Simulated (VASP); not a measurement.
# InAg3 (Pm-3m) in VASP: a series of runs, part 2 of 2

VASP 6.6.1.

## 4. Relaxation of cell and atoms, PBEsol, target pressure 90 GPa, at which the enthalpy is minimised

This run uses another cell than the first one, of 12.85 Å³/atom.

INCAR reads:

```
ALGO = Fast
EDIFF = 1E-7
EDIFFG = -0.008
ENCUT = 600
GGA = PS
IBRION = 2
ISIF = 3
ISMEAR = 0
LASPH = T
LCHARG = F
LREAL = F
LWAVE = F
NELM = 100
NSW = 70
PREC = Accurate
PSTRESS = 900.0
SIGMA = 0.1
```

KPOINTS reads:

```
k-points
0
Gamma
  12 12 12
```

POSCAR reads:

```
InAg3
1.0
    3.7182979079      0.0000000000      0.0000000000
    0.0000000000      3.7182979079      0.0000000000
    0.0000000000      0.0000000000      3.7182979079
In Ag
1 3
Direct
    0.0000000000      0.0000000000      0.0000000000
    0.0000000000      0.5000000000      0.5000000000
    0.5000000000      0.0000000000      0.5000000000
    0.5000000000      0.5000000000      0.0000000000
```

The run is started by

```console
cat potpaw_PBE.64/In_d/POTCAR potpaw_PBE.64/Ag/POTCAR > POTCAR
mpirun -np 1 vasp_std > vasp.out
```

Wall time 8.3 min (1 thread of Intel Xeon Platinum 8259CL at 2.50GHz (Skylake/Cascade Lake), shared host); peak memory 0.27 GiB.

It converged, with:

```yaml
Free_energy: -9.1855 eV
Relaxed_volume: 12.66 Å³/atom
Relaxed_cell: a = 3.700 Å, b = 3.700 Å, c = 3.700 Å, α = 90.00°, β = 90.00°, γ = 90.00°
Space_group_after_relaxing_to_0.1_Å: Pm-3m (No. 221)
Energy_change_on_relaxing_the_run_minimises_the_enthalpy: +103.1 meV/atom
Ionic_steps: 4
Pressure_after_relaxing: 90.0 GPa
Band_gap_on_the_k_mesh: zero (bands 23 and 24 overlap by 6.80 eV)
```

The path:
| step | energy change (eV) | largest force (eV/Å) | pressure (GPa) | volume (Å³) |
| --- | --- | --- | --- | --- |
| 1 | 0.0000 | 0.0000 | 82.46 | 51.41 |
| 2 | 2.9004 | 0.0000 | 134.24 | 47.04 |
| 3 | 0.3997 | 0.0000 | 89.75 | 50.66 |
| 4 | 0.4125 | 0.0000 | 89.98 | 50.64 |

Final structure:
```cif
data_structure
_symmetry_space_group_name_H-M 'P 1'
_symmetry_Int_Tables_number 1
_cell_length_a 3.6997
_cell_length_b 3.6997
_cell_length_c 3.6997
_cell_angle_alpha 90.000
_cell_angle_beta 90.000
_cell_angle_gamma 90.000
_cell_volume 50.64
loop_
_atom_site_label
_atom_site_type_symbol
_atom_site_fract_x
_atom_site_fract_y
_atom_site_fract_z
_atom_site_occupancy
In1 In 0.00000 0.00000 0.00000 1
Ag1 Ag 0.00000 0.50000 0.50000 1
Ag2 Ag 0.50000 0.00000 0.50000 1
Ag3 Ag 0.50000 0.50000 0.00000 1
```

Levels at points of the mesh, in eV from the Fermi level:
| k point | band 21 | band 22 | band 23 | band 24 | band 25 | band 26 |
| --- | --- | --- | --- | --- | --- | --- |
| (0.00, 0.00, 0.00) | -3.61 | -1.16 | -1.16 | -1.16 | 5.90 | 6.99 |
| (0.50, 0.00, 0.00) | -4.70 | -3.61 | 4.26 | 4.26 | 5.21 | 5.21 |
| (0.50, 0.50, 0.00) | -3.49 | -3.30 | -1.66 | -1.66 | 7.26 | 7.77 |
| (0.50, 0.50, 0.50) | -4.01 | -4.01 | -4.01 | -2.20 | 1.35 | 3.54 |

Caveat: the cell is relaxed towards a set pressure, so the run minimises the enthalpy, not the energy; the PAW data sets were made with another functional, which shifts forces and pressure a little; spin-orbit coupling is left out, which moves the levels of the heavy elements.

## 5. Relaxation of cell and atoms, PBEsol, target pressure 50 GPa, at which the enthalpy is minimised

This run uses another cell than the first one, of 14.03 Å³/atom.

INCAR reads:

```
PREC     = Accurate       # precision mode
ENCUT    = 600            # plane-wave cutoff, eV
EDIFF    = 1E-6           # SCF threshold, eV
ISMEAR   = 0              # smearing method
SIGMA    = 0.1            # smearing width, eV
LREAL    = F              # projectors in reciprocal space
LASPH    = T              # aspherical terms in the spheres
NELM     = 80             # most SCF steps
ALGO     = Fast           # electronic algorithm
ISIF     = 3              # what is computed and relaxed
LWAVE    = F              # write WAVECAR
LCHARG   = F              # write CHGCAR
GGA      = PS             # functional
IBRION   = 2              # ionic algorithm
NSW      = 70             # ionic steps
EDIFFG   = -0.008         # ionic threshold
PSTRESS  = 500.0
```

KPOINTS reads:

```
Automatic mesh
0
Gamma
  12 12 12
```

POSCAR reads:

```
InAg3
1.0
    3.8284366333      0.0000000000      0.0000000000
    0.0000000000      3.8284366333      0.0000000000
    0.0000000000      0.0000000000      3.8284366333
In Ag
1 3
Direct
    0.0000000000      0.0000000000      0.0000000000
    0.0000000000      0.5000000000      0.5000000000
    0.5000000000      0.0000000000      0.5000000000
    0.5000000000      0.5000000000      0.0000000000
```

The run is started by

```console
cat potpaw_PBE.64/In_d/POTCAR potpaw_PBE.64/Ag/POTCAR > POTCAR
mpirun -np 1 vasp_std > vasp.out
```

Run time: 6.3 min. Hardware: 1 thread of Intel Xeon Platinum 8259CL at 2.50GHz (Skylake/Cascade Lake), shared host; peak memory 0.29 GiB.

The run converged. Its results:

* Free energy: -11.3163 eV
* Relaxed volume: 13.91 Å³/atom
* Relaxed cell: a = 3.817 Å, b = 3.817 Å, c = 3.817 Å, α = 90.00°, β = 90.00°, γ = 90.00°
* Space group after relaxing (to 0.1 Å): Pm-3m (No. 221)
* Energy change on relaxing (the run minimises the enthalpy): +36.8 meV/atom
* Ionic steps: 5
* Pressure after relaxing: 50.0 GPa
* Band gap on the k mesh: zero (bands 23 and 24 overlap by 6.17 eV)

Step by step:
| step | energy change (eV) | largest force (eV/Å) | pressure (GPa) | volume (Å³) |
| --- | --- | --- | --- | --- |
| 1 | 0.0000 | 0.0000 | 47.09 | 56.11 |
| 2 | 0.6829 | 0.0000 | 60.45 | 54.07 |
| 3 | 0.1433 | 0.0000 | 49.85 | 55.64 |
| 4 | 0.1505 | 0.0000 | 50.12 | 55.62 |
| 5 | 0.1472 | 0.0000 | 50.02 | 55.63 |

Final structure:
```
In Ag
1.0
     3.81735    0.00000    0.00000
     0.00000    3.81735    0.00000
     0.00000    0.00000    3.81735
In Ag
1 3
Direct
  0.00000 0.00000 0.00000
  0.00000 0.50000 0.50000
  0.50000 0.00000 0.50000
  0.50000 0.50000 0.00000
```

Levels at points of the mesh, in eV from the Fermi level:
```
           k point  band 20  band 21  band 22  band 23  band 24  band 25  band 26  band 27
(0.00, 0.00, 0.00)    -3.45    -3.45    -0.84    -0.84    -0.84     5.07     6.34     6.34
(0.50, 0.00, 0.00)    -5.06    -4.38    -3.45     4.00     4.00     4.84     4.97     4.97
(0.50, 0.50, 0.00)    -4.92    -3.33    -3.06    -1.64    -1.64     6.83     7.14     8.32
(0.50, 0.50, 0.50)    -3.79    -3.46    -3.46    -3.46    -1.74     0.85     3.08     3.08
```

Caveat: the cell is relaxed towards a set pressure, so the run minimises the enthalpy, not the energy; the PAW data sets were made with another functional, which shifts forces and pressure a little; spin-orbit coupling is left out, which moves the levels of the heavy elements.

## 6. Overview

```tsv
cell	k mesh	gap on the mesh (eV)	pressure (GPa)
relaxed to 1 GPa from a = 4.125 Å, 4 atoms	10 × 10 × 10	none	1.0
relaxed to -1 GPa from a = 4.152 Å, 4 atoms	10 × 10 × 10	none	-1.0
relaxed to 90 GPa from a = 3.718 Å, 4 atoms	12 × 12 × 12	none	90.0
relaxed to 50 GPa from a = 3.828 Å, 4 atoms	12 × 12 × 12	none	50.0
```

Alike in all rows: task relaxation of cell and atoms; level PBEsol; potentials or basis VASP PAW PBE potentials, release 64 (In_d, Ag); no spin polarisation; cutoff (eV) 600; smearing gaussian 0.1 eV.

Caveats: the cell is relaxed towards a set pressure, so the run minimises the enthalpy, not the energy; the PAW data sets were made with another functional, which shifts forces and pressure a little; spin-orbit coupling is left out, which moves the levels of the heavy elements.

Total energies depend on the potentials used, so only differences within one code and one set of settings carry meaning.
